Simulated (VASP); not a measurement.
# Tl3Zn (R-3m) in VASP: notebook

Runs on Tl3Zn. Level: PBE. Tasks: single point.

Everything below comes from runs of VASP 6.6.1. Logs are shortened: lines on timing, memory, paths and dates and some standing lists are left out, and cuts for length are marked.

### Step 1. The crystal as given

The structure is trigonal, space group R-3m (No. 166). Conventional cell: a = 5.337 Å, b = 5.337 Å, c = 13.670 Å, α = 90.00°, β = 90.00°, γ = 120.00°. Around Zn (site symmetry -3m) lie 8 Tl at 3.29 to 3.42 Å. Around Tl (site symmetry -3m) lie 8 Tl at 3.29 to 3.42 Å. Around Tl (site symmetry 3m) lie 4 Zn at 3.29 to 3.42 Å and 4 Tl at 3.29 to 3.42 Å.

The cell comes from a database or a generator and needn't be the stable form of this composition.

### Step 2. Single point, PBE

The input, INCAR:

```
PREC = Accurate ; ENCUT = 520
EDIFF = 1E-7 ; ISMEAR = -1
SIGMA = 0.1 ; LREAL = F
LASPH = T ; NELM = 100
ALGO = Fast ; ISIF = 2
LWAVE = F ; LCHARG = F
GGA = PE ; NBANDS = 34
```

The input, KPOINTS:

```
Automatic mesh
0
Gamma
  5 5 5
```

The input, POSCAR:

```
Tl3Zn
1.0
    0.1149339000      3.8885969500      3.8885969500
    3.8885969500      0.1149339000      3.8885969500
    3.8885969500      3.8885969500      0.1149339000
Zn Tl
1 3
Direct
    0.0000000000      0.0000000000      0.0000000000
    0.5000000000      0.5000000000      0.5000000000
    0.2500000000      0.2500000000      0.2500000000
    0.7500000000      0.7500000000      0.7500000000
```

Potentials or basis: VASP PAW PBE potentials, release 64 (Zn, Tl_d).

Command:

```console
> cat potpaw_PBE.64/Zn/POTCAR potpaw_PBE.64/Tl_d/POTCAR > POTCAR
> mpirun -np 1 vasp_std > vasp.out
```

OUTCAR:

```text
PREC = Accurate
   ENCUT = 520
   EDIFF = 1E-7
   ISMEAR = -1
   LREAL = F
   LASPH = T
   NELM = 100
   ISIF = 2
   GGA = PE

 ion  position               nearest neighbor table
   1  0.000  0.000  0.000-   4 3.29   4 3.29   3 3.29   3 3.29   4 3.29   3 3.29   4 3.42   3 3.42

   2  0.500  0.500  0.500-   3 3.29   3 3.29   4 3.29   4 3.29   3 3.29   4 3.29   4 3.42   3 3.42

   3  0.250  0.250  0.250-   1 3.29   1 3.29   2 3.29   2 3.29   1 3.29   2 3.29   2 3.42   1 3.42
                             4 3.83   4 3.83   4 3.83   4 3.83   4 3.83   4 3.83
   4  0.750  0.750  0.750-   2 3.29   2 3.29   1 3.29   1 3.29   2 3.29   1 3.29   2 3.42   1 3.42
                             3 3.83   3 3.83   3 3.83   3 3.83   3 3.83   3 3.83

  LATTYP: Found a trigonal (rhomboedric) cell.
 ALAT       =     5.5005074566
 COS(alpha) =     0.5293254421

  Lattice vectors:

 A1 = (   0.1149339000,   3.8885969500,   3.8885969500)
 A2 = (   3.8885969500,   0.1149339000,   3.8885969500)
 A3 = (   3.8885969500,   3.8885969500,   0.1149339000)

Analysis of symmetry for initial positions (statically):
=====================================================================
 Subroutine PRICEL returns:
 Original cell was already a primitive cell.

 Routine SETGRP: Setting up the symmetry group for a
 trigonal (rhombohedral) supercell.

 Subroutine GETGRP returns: Found 12 space group operations
 (whereof 12 operations were pure point group operations)
 out of a pool of 12 trial point group operations.

The static configuration has the point symmetry D_3d.

Analysis of symmetry for dynamics (positions and initial velocities):
=====================================================================
 Subroutine PRICEL returns:
 Original cell was already a primitive cell.

 Routine SETGRP: Setting up the symmetry group for a
 trigonal (rhombohedral) supercell.

 Subroutine GETGRP returns: Found 12 space group operations
 (whereof 12 operations were pure point group operations)
 out of a pool of 12 trial point group operations.

The dynamic configuration has the point symmetry D_3d.

 Subroutine INISYM returns: Found 12 space group operations
 (whereof 12 operations are pure point group operations),
 and found     1 'primitive' translations

----------------------------------------------------------------------------------------

                                     Primitive cell

  volume of cell :     112.3881

  direct lattice vectors                    reciprocal lattice vectors
     0.114933900  3.888596950  3.888596950    -0.134426828  0.130567685  0.130567685
     3.888596950  0.114933900  3.888596950     0.130567685 -0.134426828  0.130567685
     3.888596950  3.888596950  0.114933900     0.130567685  0.130567685 -0.134426828

  length of vectors
     5.500507457  5.500507457  5.500507457     0.228399677  0.228399677  0.228399677

  position of ions in fractional coordinates (direct lattice)
     0.000000000  0.000000000  0.000000000
     0.500000000  0.500000000  0.500000000
     0.250000000  0.250000000  0.250000000
     0.750000000  0.750000000  0.750000000

  ion indices of the primitive-cell ions
   primitive index   ion index
                 1           1
                 2           2
                 3           3
                 4           4

----------------------------------------------------------------------------------------

 KPOINTS: Automatic mesh

Automatic generation of k-mesh.
 Grid dimensions read from file:
 generate k-points for:    5    5    5

 Generating k-lattice:

  Cartesian coordinates                     Fractional coordinates (reciprocal lattice)
    -0.026885366  0.026113537  0.026113537     0.200000000  0.000000000 -0.000000000
     0.026113537 -0.026885366  0.026113537     0.000000000  0.200000000 -0.000000000
     0.026113537  0.026113537 -0.026885366     0.000000000  0.000000000  0.200000000

  Length of vectors
     0.045679935  0.045679935  0.045679935

  Shift w.r.t. Gamma in fractional coordinates (k-lattice)
     0.000000000  0.000000000  0.000000000

 Subroutine IBZKPT returns following result:
 ===========================================

 Found     19 irreducible k-points:

 Following reciprocal coordinates:
            Coordinates               Weight
  0.000000  0.000000  0.000000      1.000000
  0.200000 -0.000000 -0.000000      6.000000
  0.400000 -0.000000 -0.000000      6.000000
  0.200000  0.200000  0.000000      6.000000
  0.400000  0.200000  0.000000     12.000000
 -0.400000  0.200000  0.000000     12.000000
[... 11 lines left out ...]
  0.400000  0.400000  0.400000      2.000000
 -0.400000  0.400000  0.400000      6.000000
   k-points           NKPTS =     19   k-points in BZ     NKDIM =     19   number of bands    NBANDS=     34
   number of dos      NEDOS =    301   number of ions     NIONS =      4
   total plane-waves  NPLWV =  74088
   dimension x,y,z NGX =    42 NGY =   42 NGZ =   42
   dimension x,y,z NGXF=    84 NGYF=   84 NGZF=   84
   ions per type =               1   3
   NGX,Y,Z   is equivalent  to a cutoff of  12.69, 12.69, 12.69 a.u.
   NGXF,Y,Z  is equivalent  to a cutoff of  25.39, 25.39, 25.39 a.u.
 SYSTEM =  unknown system
   PREC   = accura    normal or accurate (medium, high low for compatibility)
   ISTART =      0    job   : 0-new  1-cont  2-samecut
   ICHARG =      2    charge: 1-file 2-atom 10-const
   ISPIN  =      1    spin polarized calculation?
   LNONCOLLINEAR =      F non collinear calculations
   LSORBIT =      F    spin-orbit coupling
   LASPH  =      T    aspherical Exc in radial PAW
   ENCUT  =  520.0 eV  38.22 Ry    6.18 a.u.  10.23 10.23 10.23*2*pi/ulx,y,z
   NELM   =    100;   NELMIN=  2; NELMDL= -5     # of ELM steps
   EDIFF  = 0.1E-06   stopping-criterion for ELM
   LREAL  =      F    real-space projection
   EDIFFG = 0.1E-05   stopping-criterion for IOM
   NSW    =      0    number of steps for IOM
   IBRION =     -1    ionic relax: 0-MD 1-quasi-New 2-CG
   NFREE  =      0    steps in history (QN), initial steepest desc. (CG)
   ISIF   =      2    stress and relaxation
   ISYM   =      2    0-nonsym 1-usesym 2-fastsym
   POTIM  = 0.5000    time-step for ionic-motion
   TEBEG  =    0.0;   TEEND  =   0.0 temperature during run
   PSTRESS=    0.0 pullay stress
   NELECT =      51.0000    total number of electrons
   NUPDOWN=      -1.0000    fix difference up-down
   EMIN   =  10.00;   EMAX   =-10.00  energy-range for DOS
   EFERMI =   0.00;   METHOD = LEGACY
   ISMEAR =    -1;   SIGMA  =   0.10  broadening in eV -4-tet -1-fermi 0-gaus
   EFERMI_NEDOS =   21; number of points for ismear=-14 and -15
   IALGO  =     68    algorithm
   IMIX   =      4    mixing-type and parameters
     AMIX     =   0.40;   BMIX     =  1.00
     AMIX_MAG =   1.60;   BMIX_MAG =  1.00
  volume/ion in A,a.u.               =      28.10       189.61
  Fermi-wavevector in a.u.,A,eV,Ry     =   1.258031  2.377334 21.533161  1.582643
  Thomas-Fermi vector in A             =   2.391661
   LORBIT       =      0    0 simple, 1 ext, 2 COOP (PROOUT), +10 PAW based schemes
   GGA     = PE    functional components
   LHFCALC =     F    Hartree Fock is set to
   AEXX    =    0.0000 exact exchange contribution
   IVDW    =     0    specifies the selected vdW correction
   LEPSILON=     F    determine dielectric tensor
   LRPA    =     F    only Hartree local field effects (RPA)
 non-spin polarized calculation
 RMM-DIIS sequential band-by-band and
  energy-cutoff  :      520.00
  volume of cell :      112.39
 maximum number of plane-waves:      3041
 NGX is ok and might be reduce to    42
   NGX = 21   NGY = 21   NGZ = 21

 number of electron      51.0000015 magnetization

 Free energy of the ion-electron system (eV)
  ---------------------------------------------------
  ext. energy  EPLUGINS =         0.00000000
  ---------------------------------------------------
  free energy    TOTEN  =        -7.08507435 eV

  energy without entropy =       -6.95952462  energy(sigma->0) =       -7.02229948

 E-fermi :   5.0935     XC(G=0):  -9.8923

 val. band max:        5.0609921304   @ k =   0.2000  -0.0000  -0.0000
 cond. band min:       5.1302016654   @ k =   0.0000   0.0000   0.0000
 fundamental gap:      0.0692095349
 Fermi energy:         5.0935336289

 k-point     1 :       0.0000    0.0000    0.0000
  band No.  band energies     occupation
      1      -6.6670      2.00000
      2      -6.6670      2.00000
      3      -6.6261      2.00000
      4      -6.6261      2.00000
      5      -6.5350      2.00000
      6      -6.4360      2.00000
[... 26 lines left out ...]
     33       7.2726      0.00000
     34      11.6697      0.00000

 k-point     2 :       0.2000   -0.0000   -0.0000
  band No.  band energies     occupation
      1      -6.6610      2.00000
      2      -6.6604      2.00000
      3      -6.6249      2.00000
      4      -6.6147      2.00000
      5      -6.5831      2.00000
      6      -6.4012      2.00000
[... 26 lines left out ...]
     33       9.5555      0.00000
     34      12.7731      0.00000

 k-point     3 :       0.4000   -0.0000   -0.0000
  band No.  band energies     occupation
      1      -6.6951      2.00000
      2      -6.6539      2.00000
      3      -6.6330      2.00000
      4      -6.5356      2.00000
      5      -6.5116      2.00000
      6      -6.3490      2.00000
[... 26 lines left out ...]
     33      12.1427      0.00000
     34      12.2758      0.00000

 k-point     4 :       0.2000    0.2000    0.0000
  band No.  band energies     occupation
      1      -6.6822      2.00000
      2      -6.6513      2.00000
      3      -6.6180      2.00000
      4      -6.6160      2.00000
      5      -6.5747      2.00000
      6      -6.4466      2.00000
[... 26 lines left out ...]
     33       9.0230      0.00000
     34      11.9301      0.00000

 k-point     5 :       0.4000    0.2000    0.0000
  band No.  band energies     occupation
      1      -6.6995      2.00000
      2      -6.6685      2.00000
      3      -6.6162      2.00000
      4      -6.5716      2.00000
      5      -6.5408      2.00000
      6      -6.3919      2.00000
[... 436 lines left out ...]
 k-point    17 :      -0.4000   -0.4000    0.2000
  band No.  band energies     occupation
      1      -6.7125      2.00000
      2      -6.6703      2.00000
      3      -6.6404      2.00000
      4      -6.5969      2.00000
      5      -6.4276      2.00000
      6      -6.4155      2.00000
[... 26 lines left out ...]
     33      11.8749      0.00000
     34      12.0214      0.00000

 k-point    18 :       0.4000    0.4000    0.4000
  band No.  band energies     occupation
      1      -6.6937      2.00000
      2      -6.6937      2.00000
      3      -6.5826      2.00000
      4      -6.5463      2.00000
      5      -6.5463      2.00000
      6      -6.3522      2.00000
[... 26 lines left out ...]
     33      11.8110      0.00000
     34      12.0548      0.00000

 k-point    19 :      -0.4000    0.4000    0.4000
  band No.  band energies     occupation
      1      -6.6996      2.00000
      2      -6.6961      2.00000
      3      -6.5978      2.00000
      4      -6.5465      2.00000
      5      -6.5062      2.00000
      6      -6.4004      2.00000
[... 26 lines left out ...]
     33      11.6491      0.00000
     34      12.6191      0.00000

------------------------ aborting loop because EDIFF is reached ----------------------------------------

  FORCE on cell =-STRESS in cart. coord.  units (eV):
  Direction    XX          YY          ZZ          XY          YZ          ZX
  --------------------------------------------------------------------------------------
  -------------------------------------------------------------------------------------
  Total        0.4117115      0.4117115      0.4117115      0.4750310      0.4750310      0.4750310
  in kB        5.8692584      5.8692584      5.8692584      6.7719259      6.7719259      6.7719259
  external PRESSURE =       5.8692584 kB  Pullay stress =       0.0000000 kB

 VOLUME and BASIS-vectors are now :
 -----------------------------------------------------------------------------
  energy-cutoff  :      520.00
  volume of cell :      112.39
      direct lattice vectors                 reciprocal lattice vectors
     0.114933900  3.888596950  3.888596950    -0.134426828  0.130567685  0.130567685
     3.888596950  0.114933900  3.888596950     0.130567685 -0.134426828  0.130567685
     3.888596950  3.888596950  0.114933900     0.130567685  0.130567685 -0.134426828

 POSITION                                       TOTAL-FORCE (eV/Angst)
 -----------------------------------------------------------------------------------
      0.00000      0.00000      0.00000        -0.000000     -0.000000      0.000000
      3.94606      3.94606      3.94606        -0.000000     -0.000000      0.000000
      1.97303      1.97303      1.97303         0.050738      0.050738      0.050738
      5.91910      5.91910      5.91910        -0.050738     -0.050738     -0.050738
 -----------------------------------------------------------------------------------
    total drift:                               -0.000000     -0.000000      0.000000

  FREE ENERGIE OF THE ION-ELECTRON SYSTEM (eV)
  ---------------------------------------------------
  free  energy   TOTEN  =        -7.0850743461 eV

  energy  without entropy=       -6.9595246173  energy(sigma->0) =       -7.02229948
```

Run time: 40 s. Hardware: 1 thread of Intel Xeon 6975P-C (Granite Rapids), shared host; peak memory 0.28 GiB.

What came out:

* Free energy: -7.0851 eV
* Pressure: 0.6 GPa
* Largest force: 0.088 eV/Å
* Band gap on the k mesh: none (metal or under the smearing width)

Forces on the atoms (eV/Å):
```
Zn   0.000  0.000  0.000
Tl   0.000  0.000  0.000
Tl   0.051  0.051  0.051
Tl  -0.051 -0.051 -0.051
```

Stress tensor (GPa, compression positive):
```
0.59 0.68 0.68
0.68 0.59 0.68
0.68 0.68 0.59
```

### Step 3. Single point, PBE

The input, INCAR:

```
SYSTEM = Tl3Zn
PREC = Accurate
ENCUT = 520
EDIFF = 1E-6
ISMEAR = -1
SIGMA = 0.1
LREAL = .FALSE.
LASPH = .TRUE.
NELM = 100
ALGO = Normal
ISIF = 2
LWAVE = .FALSE.
LCHARG = .FALSE.
GGA = PE
NBANDS = 34
```

The input, KPOINTS:

```
Automatic mesh
0
G
  5 5 5
  0 0 0
```

The input, POSCAR:

```
Tl3Zn
1.0
   -0.0574669500      3.8023965250      3.8023965250
    3.8023965250     -0.0574669500      3.8023965250
    3.8023965250      3.8023965250     -0.0574669500
Zn Tl
1 3
Direct
    0.0000000000      0.0000000000      0.0000000000
    0.5000000000      0.5000000000      0.5000000000
    0.2500000000      0.2500000000      0.2500000000
    0.7500000000      0.7500000000      0.7500000000
```

Potentials or basis: VASP PAW PBE potentials, release 64 (Zn, Tl_d).

Command:

```console
> cat potpaw_PBE.64/Zn/POTCAR potpaw_PBE.64/Tl_d/POTCAR > POTCAR
> mpirun -np 1 vasp_std > vasp.out
```

It took 26 s on 1 thread of Intel Xeon 6975P-C (Granite Rapids), shared host; peak memory 0.26 GiB.

It converged, with:

```yaml
Free_energy: -7.0703 eV
Pressure: 0.6 GPa
Largest_force: 0.052 eV/Å
Band_gap_on_the_k_mesh: none (metal or under the smearing width)
```

Forces on the atoms (eV/Å):
```
Zn   0.000  0.000  0.000
Tl   0.000  0.000  0.000
Tl  -0.030 -0.030 -0.030
Tl   0.030  0.030  0.030
```

Stress tensor (GPa, compression positive):
```
 0.59 -0.46 -0.46
-0.46  0.59 -0.46
-0.46 -0.46  0.59
```

Levels at points of the mesh, in eV from the Fermi level:
| k point | band 22 | band 23 | band 24 | band 25 | band 26 | band 27 | band 28 | band 29 | band 30 | band 31 |
| --- | --- | --- | --- | --- | --- | --- | --- | --- | --- | --- |
| (0.00, 0.00, 0.00) | -4.03 | -3.00 | 0.06 | 0.76 | 0.76 | 0.94 | 1.12 | 1.12 | 1.22 | 1.95 |

### Step 4. Single point, PBE

The input, INCAR:

```
SYSTEM = Tl3Zn
ALGO     = Fast           ! electronic algorithm
EDIFF    = 1E-6           ! SCF threshold, eV
ENCUT    = 520            ! plane-wave cutoff, eV
GGA      = PE             ! functional
ISIF     = 2              ! what is computed and relaxed
ISMEAR   = -1             ! smearing method
LASPH    = .True.         ! aspherical terms in the spheres
LCHARG   = .False.        ! write CHGCAR
LREAL    = .False.        ! projectors in reciprocal space
LWAVE    = .False.        ! write WAVECAR
NBANDS   = 34             ! bands
NELM     = 100            ! most SCF steps
PREC     = Accurate       ! precision mode
SIGMA    = 0.1            ! smearing width, eV
```

The input, KPOINTS:

```
k-points
0
Gamma
  5 5 5
  0 0 0
```

The input, POSCAR:

```
Tl3Zn
1.0
   -0.1149339000      3.7736630500      3.7736630500
    3.7736630500     -0.1149339000      3.7736630500
    3.7736630500      3.7736630500     -0.1149339000
Zn Tl
1 3
Direct
    0.0000000000      0.0000000000      0.0000000000
    0.5000000000      0.5000000000      0.5000000000
    0.2500000000      0.2500000000      0.2500000000
    0.7500000000      0.7500000000      0.7500000000
```

Command:

```console
> cat potpaw_PBE.64/Zn/POTCAR potpaw_PBE.64/Tl_d/POTCAR > POTCAR
> mpirun -np 1 vasp_std > vasp.out
```

Wall time 30 s (1 thread of Intel Xeon 6975P-C (Granite Rapids), shared host); peak memory 0.26 GiB.

It converged, with:

| Quantity | Value |
| --- | --- |
| Free energy | -7.0902 eV |
| Pressure | 0.6 GPa |
| Largest force | 0.110 eV/Å |
| Band gap on the k mesh | none (metal or under the smearing width) |

Forces on the atoms (eV/Å):
```
Zn   0.000  0.000  0.000
Tl   0.000  0.000  0.000
Tl  -0.063 -0.063 -0.063
Tl   0.063  0.063  0.063
```

Stress tensor (GPa, compression positive):
```
 0.56 -0.75 -0.75
-0.75  0.56 -0.75
-0.75 -0.75  0.56
```

Levels at points of the mesh, in eV from the Fermi level:
| k point | band 24 | band 25 | band 26 | band 27 | band 28 | band 29 |
| --- | --- | --- | --- | --- | --- | --- |
| (0.00, 0.00, 0.00) | 0.06 | 0.71 | 0.71 | 1.09 | 1.09 | 1.10 |
